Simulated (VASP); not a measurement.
# A VASP study of ZrGe2Mo (optB88-vdW): structure first, properties next, part 2 of 4

Aim: relax ZrGe2Mo, then compute properties on the relaxed cell. The cell is invented: it takes the structure of a Materials Project entry for ZrMoC2 (space group 166 there), with some of its atoms replaced by other elements, volume scaled by an estimate. It may not be a known or stable phase.

VASP 6.6.1, plane waves and PAW; the level of theory is named at each step.

So far: The structure; Rough relaxation of the start cell.

## (2) Rough relaxation of the start cell (continued)

Level of this step: optB88-vdW; plane waves and PAW (Mo_sv, Zr_sv, Ge_d); invented cell (VASP).

From OUTCAR (step 2):

```text
ion  position               nearest neighbor table
   1  0.000  0.000  0.000-   4 2.42   4 2.42   3 2.42   3 2.42   4 2.42   3 2.42   2 3.51   2 3.51
                             2 3.51   2 3.51   2 3.51   2 3.51
   2  0.500  0.500  0.500-   3 2.53   3 2.53   4 2.53   4 2.53   3 2.53   4 2.53   1 3.51   1 3.51
                             1 3.51   1 3.51   1 3.51   1 3.51
   3  0.256  0.256  0.256-   1 2.42   1 2.42   1 2.42   2 2.53   2 2.53   2 2.53
   4  0.744  0.744  0.744-   1 2.42   1 2.42   1 2.42   2 2.53   2 2.53   2 2.53

  LATTYP: Found a trigonal (rhomboedric) cell.
 ALAT       =     6.0821737619
 COS(alpha) =     0.8347090418

 Subroutine GETGRP returns: Found 12 space group operations
 (whereof 12 operations were pure point group operations)

The static configuration has the point symmetry D_3d.

 Found     32 irreducible k-points:

   k-points           NKPTS =     32   k-points in BZ     NKDIM =     32   number of bands    NBANDS=     33

   dimension x,y,z NGX =    30 NGY =   30 NGZ =   30
   dimension x,y,z NGXF=    60 NGYF=   60 NGZF=   60

   ENCUT  =  410.0 eV  30.13 Ry    5.49 a.u.  10.04 10.04 10.04*2*pi/ulx,y,z

   NELECT =      54.0000    total number of electrons

 k-points in reciprocal lattice and weights: Automatic mesh
   0.00000000  0.00000000  0.00000000       0.005
   0.16666667  0.00000000  0.00000000       0.028
   0.33333333  0.00000000  0.00000000       0.028
   0.50000000 -0.00000000 -0.00000000       0.014
   0.16666667  0.16666667  0.00000000       0.028
   0.33333333  0.16666667  0.00000000       0.056
   0.50000000  0.16666667 -0.00000000       0.056
  -0.33333333  0.16666667  0.00000000       0.056
  -0.16666667  0.16666667  0.00000000       0.028
[...]
-0.33333333  0.50000000  0.33333333       0.028
   0.50000000  0.50000000  0.50000000       0.005

 average (electrostatic) potential at core
       1 -73.1081       2 -75.4483       3 -69.8452       4 -69.8452

 E-fermi :   8.9001

 k-point     1 :       0.0000    0.0000    0.0000
  band No.  band energies     occupation
    ...
     24       7.8171      2.00000
     25       7.8171      2.00000
     26       7.9689      2.00000
     27       8.8379      1.92167
     28       8.8379      1.92167
     29      10.3468      0.00000
     30      10.3468      0.00000
     31      11.1852      0.00000
     32      11.1975      0.00000
     33      11.1983      0.00000

 k-point     2 :       0.1667    0.0000    0.0000
  band No.  band energies     occupation
    ...
     23       5.9101      2.00000
     24       6.9807      2.00000
     25       7.5465      2.00000
     26       7.5596      2.00000
     27       8.1160      2.00000
     28       8.9287      0.41931
     29       9.9491      0.00000
     30      10.0708      0.00000
     31      10.8213      0.00000
     32      11.2168      0.00000
    ...

 k-point     3 :       0.3333    0.0000    0.0000
  band No.  band energies     occupation
    ...
     23       5.5323      2.00000
     24       6.2804      2.00000
     25       6.5684      2.00000
     26       7.1648      2.00000
     27       8.3798      2.00000
     28       9.0087      0.00212
     29       9.5457      0.00000
     30      10.5462      0.00000
     31      10.5750      0.00000
     32      11.6224      0.00000
    ...

Total vdW correction in eV:      8.3305183

  Total        0.0705228      0.0705228      0.0701824     -0.0000000     -0.0000000      0.0000000
  in kB        1.5255020      1.5255021      1.5181397     -0.0000000     -0.0000001      0.0000000
  external PRESSURE =       1.5230479 kB  Pullay stress =       0.0000000 kB

  energy-cutoff  :      410.00
  volume of cell :       74.07
      direct lattice vectors                 reciprocal lattice vectors
     1.867868211  1.078413880  6.128357431     0.267684838  0.154547907  0.054391963
    -1.867868211  1.078413880  6.128357431    -0.267684838  0.154547907  0.054391963
     0.000000000 -2.156828897  6.128357443     0.000000000 -0.309095814  0.054391935

 POSITION                                       TOTAL-FORCE (eV/Angst)
 -----------------------------------------------------------------------------------
      0.00000      0.00000      0.00000         0.000000     -0.000000     -0.000000
      0.00000     -0.00000      9.19254        -0.000000     -0.000000     -0.000000
      0.00000     -0.00000      4.70628         0.000000     -0.000000      0.024652
      0.00000     -0.00000     13.67879        -0.000000      0.000000     -0.024652
 -----------------------------------------------------------------------------------
    total drift:                               -0.000000     -0.000000      0.000000

  FREE ENERGIE OF THE ION-ELECTRON SYSTEM (eV)
  ---------------------------------------------------
  free  energy   TOTEN  =       -16.4261789892 eV

  energy  without entropy=      -16.4227287170  energy(sigma->0) =      -16.42445385

Total vdW correction in eV:      8.3305124

 reached required accuracy - stopping structural energy minimisation

 total charge
# of ion       s       p       d       tot
------------------------------------------
    1        2.254   6.125   4.001  12.379
    2        2.141   5.970   1.704   9.816
    3        1.154   1.391  10.038  12.583
    4        1.154   1.391  10.038  12.583
--------------------------------------------------
tot          6.704  14.876  25.780  47.360

[... 3 further parts left out ...]
```

CONTCAR:

```
ZrGe2Mo
   1.00000000000000
     1.8678682113570886    1.0784138800972962    6.1283574309759183
    -1.8678682113570886    1.0784138800972962    6.1283574309759183
     0.0000000000000000   -2.1568288968891927    6.1283574430195964
  Mo              Zr              Ge
     1     1     2
Direct
     0.0000000000000000    0.0000000000000000    0.0000000000000000
     0.5000000000000000    0.5000000000000000    0.5000000000000000
     0.2559839542189917    0.2559839542189917    0.2559839541878148
     0.7440160457810082    0.7440160457810082    0.7440160458121851
```

The k-mesh is coarse for a metal. This relaxation is a rough one on cheap settings, only to bring the start near its minimum. The PAW data sets were made with PBE, which is usual practice but a small mismatch for other functionals. After so large a change of volume the plane waves of the start cell no longer fit, so the final stress carries a basis-set error. The run keeps the 12 symmetry operations of its start, so it cannot find a distortion of lower symmetry.

Step by step:

```tsv
step	energy less that of the first step (eV)	largest force (eV/Å)	pressure (GPa)	volume (Å³)
1	0.0000	0.2707	40.97	60.76
2	1.0393	0.2805	-22.12	101.72
3	-1.4369	0.2236	-2.58	75.44
4	-1.4463	0.2081	-0.34	74.30
5	-1.4465	0.2007	0.26	74.01
6	-1.4490	0.0820	0.13	74.05
7	-1.4496	0.0247	0.15	74.07
```

```tsv
conventional cell, symmetrised	before	after	change
a (Å)	3.497	3.736	+6.8 %
b (Å)	3.497	3.736	+6.8 %
c (Å)	17.212	18.385	+6.8 %
volume (Å³/atom)	15.19	18.52	+21.9 %
```

The relaxed structure:

```xyz
4
Lattice="1.8679 1.0784 6.1284 -1.8679 1.0784 6.1284 0.0000 -2.1568 6.1284" Properties=species:S:1:pos:R:3 pbc="T T T"
Mo    0.0000    0.0000    0.0000
Zr    0.0000    0.0000    9.1925
Ge    0.0000    0.0000    4.7063
Ge    0.0000    0.0000   13.6788
```

This step gave:

```
electrons                       : 54
bands                           : 33
irreducible k-points            : 32
symmetry operations             : 12
free energy (TOTEN)             : -16.43 eV
energy at zero smearing         : -16.42 eV
Fermi energy                    : 8.900 eV
pressure                        : 0.1523 GPa
metallic                        : yes
SCF cycles over all ionic steps : 159
```

It ends with a largest force of 0.025 eV/Å and a pressure of 0.15 GPa.

## (3) Full relaxation (optB88-vdW)

Properties are meant for the cell that this level of theory prefers, so cell and atoms are relaxed first (ISIF = 3) until forces and stress are small; EDIFFG sets the threshold.

The input, INCAR:

```
SYSTEM = ZrGe2Mo
PREC = Accurate
ENCUT = 410
EDIFF = 1E-06
NELM = 100
ISMEAR = 0
SIGMA = 0.05
LREAL = .FALSE.
ALGO = Normal
GGA = BO
AGGAC = 0
LUSE_VDW = .TRUE.
PARAM1 = 0.1833333333
PARAM2 = 0.22
LASPH = .TRUE.
NBANDS = 33
LORBIT = 11
LWAVE = .FALSE.
LCHARG = .FALSE.
KPAR = 2
IBRION = 2
NSW = 60
ISIF = 3
EDIFFG = -0.01
```

The input, POSCAR:

```
ZrGe2Mo
1.0
    1.8678682114      1.0784138801      6.1283574310
   -1.8678682114      1.0784138801      6.1283574310
    0.0000000000     -2.1568288969      6.1283574430
Mo Zr Ge
1 1 2
Direct
    0.0000000000      0.0000000000      0.0000000000
    0.5000000000      0.5000000000      0.5000000000
    0.2559839542      0.2559839542      0.2559839542
    0.7440160458      0.7440160458      0.7440160458
```

The input, KPOINTS:

```
Automatic mesh
0
Gamma
7 7 7
0 0 0
```

PAW data sets: Mo_sv, Zr_sv and Ge_d (PBE family, release 64).

Started as:

```sh
mpirun -np 2 vasp_std
```

Log:

```text
[banner, memory and clock lines left out]
running    2 mpi-ranks, on    1 nodes
 distrk:  each k-point on    1 cores,    2 groups
 distr:  one band on    1 cores,    1 groups

 POSCAR found type information on POSCAR MoZrGe
 POSCAR found :  3 types and       4 ions
 [... a notice as in an earlier step ...]

 [... a notice as in an earlier step ...]

 LDA part: xc-table for (Slater+PW92), standard interpolation
 POSCAR, INCAR and KPOINTS ok, starting setup
 FFT: planning ... GRIDC
 FFT: planning ... GRID_SOFT
 FFT: planning ... GRID
 WAVECAR not read
 entering main loop
       N       E                     dE             d eps       ncg     rms          rms(c)
DAV:   1     0.539194915552E+03    0.53919E+03   -0.24103E+04  3682   0.336E+03
DAV:   2     0.581944399135E+02   -0.48100E+03   -0.47116E+03  2952   0.756E+02
DAV:   3    -0.141159014680E+02   -0.72310E+02   -0.71301E+02  4118   0.191E+02
DAV:   4    -0.184227277967E+02   -0.43068E+01   -0.42808E+01  4004   0.454E+01
DAV:   5    -0.185928028181E+02   -0.17008E+00   -0.16993E+00  4488   0.778E+00    0.190E+01
DAV:   6    -0.169825665312E+02    0.16102E+01   -0.16190E+01  3895   0.373E+01    0.605E+00
DAV:   7    -0.171191999032E+02   -0.13663E+00   -0.13969E+01  3792   0.136E+01    0.635E+00
DAV:   8    -0.164791513928E+02    0.64005E+00   -0.36791E+00  3700   0.634E+00    0.244E+00
DAV:   9    -0.164773453367E+02    0.18061E-02   -0.17546E-01  3514   0.212E+00    0.612E-01
DAV:  10    -0.164785254621E+02   -0.11801E-02   -0.90080E-03  4081   0.553E-01    0.224E-01
DAV:  11    -0.164786313171E+02   -0.10585E-03   -0.17008E-03  4099   0.266E-01    0.644E-02
DAV:  12    -0.164786347387E+02   -0.34216E-05   -0.84195E-05  3735   0.814E-02    0.175E-02
DAV:  13    -0.164786357417E+02   -0.10029E-05   -0.14324E-05  4054   0.244E-02    0.469E-03
DAV:  14    -0.164786362427E+02   -0.50108E-06   -0.10812E-06  2161   0.983E-03
   1 F= -.16478636E+02 E0= -.16477859E+02  d E =-.164786E+02
 curvature:   0.00 expect dE= 0.000E+00 dE for cont linesearch  0.000E+00
 trial: gam= 0.00000 g(F)=  0.689E-03 g(S)=  0.475E-03 ort = 0.000E+00 (trialstep = 0.100E+01)
 search vector abs. value=  0.116E-02
 bond charge predicted
       N       E                     dE             d eps       ncg     rms          rms(c)
DAV:   1    -0.164916188110E+02   -0.12983E-01   -0.39110E-01  4016   0.586E+00    0.883E-01
DAV:   2    -0.164917757010E+02   -0.15689E-03   -0.17333E-01  3404   0.189E+00    0.686E-01
DAV:   3    -0.164802170827E+02    0.11559E-01   -0.83191E-02  3612   0.942E-01    0.234E-01
DAV:   4    -0.164791905349E+02    0.10265E-02   -0.44396E-03  3845   0.532E-01    0.984E-02
DAV:   5    -0.164791024059E+02    0.88129E-04   -0.33345E-04  4564   0.101E-01    0.637E-02
DAV:   6    -0.164790676885E+02    0.34717E-04   -0.78489E-05  4177   0.587E-02    0.161E-02
DAV:   7    -0.164790657624E+02    0.19261E-05   -0.20665E-05  4190   0.272E-02    0.987E-03
DAV:   8    -0.164790650469E+02    0.71549E-06   -0.10576E-06  2172   0.908E-03
   2 F= -.16479065E+02 E0= -.16478249E+02  d E =-.428804E-03
[...]
3 F= -.16479094E+02 E0= -.16478286E+02  d E =-.457525E-03
[...]
4 F= -.16479284E+02 E0= -.16478444E+02  d E =-.190631E-03
 trial-energy change:   -0.000191  1 .order   -0.000200   -0.000528    0.000128
 step:   0.7593(harm=  0.7726)  dis= 0.00335  next Energy=   -16.479298 (dE=-0.204E-03)
 bond charge predicted
       N       E                     dE             d eps       ncg     rms          rms(c)
DAV:   1    -0.164793408257E+02   -0.56025E-04   -0.82368E-03  3336   0.651E-01    0.589E-02
DAV:   2    -0.164793112536E+02    0.29572E-04   -0.25259E-04  3737   0.125E-01    0.220E-02
DAV:   3    -0.164793079019E+02    0.33517E-05   -0.94805E-05  4052   0.543E-02    0.197E-02
DAV:   4    -0.164792999072E+02    0.79947E-05   -0.48300E-05  3444   0.278E-02    0.843E-03
DAV:   5    -0.164792987761E+02    0.11311E-05   -0.17712E-06  2336   0.849E-03    0.405E-03
DAV:   6    -0.164792983137E+02    0.46243E-06   -0.38783E-07  1546   0.411E-03
   5 F= -.16479298E+02 E0= -.16478464E+02  d E =-.204546E-03
 curvature:  -0.61 expect dE=-0.492E-05 dE for cont linesearch -0.916E-07
 trial: gam=-0.06902 g(F)=  0.701E-07 g(S)=  0.802E-05 ort = 0.114E-04 (trialstep = 0.920E+00)
 search vector abs. value=  0.107E-04
 reached required accuracy - stopping structural energy minimisation
```

Elapsed: 18 min, on 2 MPI ranks of AMD EPYC 7R43, shared host; peak memory 1.7 GiB; 35 min of CPU time.

Parts of OUTCAR (step 3):

```text
  LATTYP: Found a trigonal (rhomboedric) cell.
 ALAT       =     6.4968202187
 COS(alpha) =     0.8346817606

The static configuration has the point symmetry D_3d.

 Found     44 irreducible k-points:

   k-points           NKPTS =     44   k-points in BZ     NKDIM =     44   number of bands    NBANDS=     33

   dimension x,y,z NGX =    48 NGY =   48 NGZ =   48
   dimension x,y,z NGXF=    96 NGYF=   96 NGZF=   96

   ENCUT  =  410.0 eV  30.13 Ry    5.49 a.u.  10.73 10.73 10.73*2*pi/ulx,y,z

   NELECT =      54.0000    total number of electrons

 E-fermi :   8.8791

 k-point     1 :       0.0000    0.0000    0.0000
  band No.  band energies     occupation
    ...
     24       7.8035      2.00000
     25       7.8035      2.00000
     26       7.9428      2.00000
     27       8.8162      1.92473
     28       8.8162      1.92473
     29      10.3097      0.00000
     30      10.3097      0.00000
     31      11.0631      0.00000
     32      11.1686      0.00000
     33      11.1706      0.00000

 k-point     2 :       0.1429    0.0000   -0.0000
  band No.  band energies     occupation
    ...
     24       7.2172      2.00000
     25       7.5964      2.00000
     26       7.7000      2.00000
     27       8.0767      2.00000
     28       8.8834      0.90433
     29       9.9684      0.00000
     30      10.0625      0.00000
     31      10.8423      0.00000
     32      11.1548      0.00000
     33      11.8887      0.00000

Total vdW correction in eV:      8.3357134

  Total       -0.0105436     -0.0105436     -0.0210463      0.0000000      0.0000000      0.0000000
  in kB       -0.2275747     -0.2275747     -0.4542661      0.0000000      0.0000000      0.0000000
  external PRESSURE =      -0.3031385 kB  Pullay stress =       0.0000000 kB

  energy-cutoff  :      410.00
  volume of cell :       74.23
      direct lattice vectors                 reciprocal lattice vectors
     1.868963731  1.079046378  6.134565292     0.267527931  0.154457317  0.054336921
    -1.868963731  1.079046378  6.134565292    -0.267527931  0.154457317  0.054336921
     0.000000000 -2.158093894  6.134565304     0.000000000 -0.308914633  0.054336893

 POSITION                                       TOTAL-FORCE (eV/Angst)
 -----------------------------------------------------------------------------------
      0.00000      0.00000      0.00000        -0.000000      0.000000     -0.000000
      0.00000     -0.00000      9.20185         0.000000     -0.000000     -0.000000
      0.00000     -0.00000      4.71767        -0.000000      0.000000     -0.000853
      0.00000     -0.00000     13.68602         0.000000     -0.000000      0.000853
 -----------------------------------------------------------------------------------
    total drift:                                0.000000      0.000000     -0.000000

  FREE ENERGIE OF THE ION-ELECTRON SYSTEM (eV)
  ---------------------------------------------------
  free  energy   TOTEN  =       -16.4792983137 eV

  energy  without entropy=      -16.4776296773  energy(sigma->0) =      -16.47846400

Total vdW correction in eV:      8.3357071

 total charge
# of ion       s       p       d       tot
------------------------------------------
    1        2.255   6.125   4.007  12.386
    2        2.142   5.969   1.696   9.807
    3        1.154   1.388  10.039  12.580
    4        1.154   1.388  10.039  12.580
--------------------------------------------------
tot          6.704  14.870  25.780  47.354

[... 2 parts as in an earlier step ...]

[... 7 further parts left out ...]
```

CONTCAR:

```
ZrGe2Mo
   1.00000000000000
     1.8689637306334543    1.0790463778838422    6.1345652920784710
    -1.8689637306334543    1.0790463778838422    6.1345652920784710
     0.0000000000000000   -2.1580938943225645    6.1345653042997768
  Mo              Zr              Ge
     1     1     2
Direct
     0.0000000000000000    0.0000000000000000    0.0000000000000000
     0.5000000000000000    0.5000000000000000    0.5000000000000000
     0.2563436781132884    0.2563436781132884    0.2563436781132520
     0.7436563218867115    0.7436563218867115    0.7436563218867479
```

Relaxation path:

```tsv
step	energy less that of the first step (eV)	largest force (eV/Å)	pressure (GPa)	volume (Å³)
1	0.0000	0.0845	0.25	74.07
2	-0.0004	0.0355	-0.29	74.37
3	-0.0005	0.0449	-0.22	74.31
4	-0.0006	0.0136	0.02	74.21
5	-0.0007	0.0009	-0.03	74.23
```

```tsv
conventional cell, symmetrised	before	after	change
a (Å)	3.736	3.738	+0.1 %
b (Å)	3.736	3.738	+0.1 %
c (Å)	18.385	18.404	+0.1 %
volume (Å³/atom)	18.52	18.56	+0.2 %
```

Final coordinates:

```xyz
4
Lattice="1.8690 1.0790 6.1346 -1.8690 1.0790 6.1346 0.0000 -2.1581 6.1346" Properties=species:S:1:pos:R:3 pbc="T T T"
Mo    0.0000    0.0000    0.0000
Zr    0.0000    0.0000    9.2018
Ge    0.0000    0.0000    4.7177
Ge    0.0000    0.0000   13.6860
```

This step gave:

```
irreducible k-points            : 44
free energy (TOTEN)             : -16.48 eV
energy at zero smearing         : -16.48 eV
Fermi energy                    : 8.879 eV
pressure                        : -0.03031 GPa
SCF cycles over all ionic steps : 40
```

It ends with a largest force of 0.001 eV/Å and a pressure of -0.03 GPa.

[end of part 2 of 4]

[Lines on the potential files, build, host, timing and source positions are cut from VASP's logs without a mark.]

[Logs are printed without paths, hosts, clocks, repeated set-up lines and the standing remarks that a program may print on its own settings, such as how far it seeks lower states.]

[Hosts, paths, dates, database ids (printed as entryN), source tags and the programs' standing remarks are cut or masked in the printed files.]

[A measured line is paired with the nearest computed mode of its activity, which favours agreement.]

[In band tables of VASP the shares of atoms and orbitals are scaled to a sum of 1 inside the atoms' spheres.]
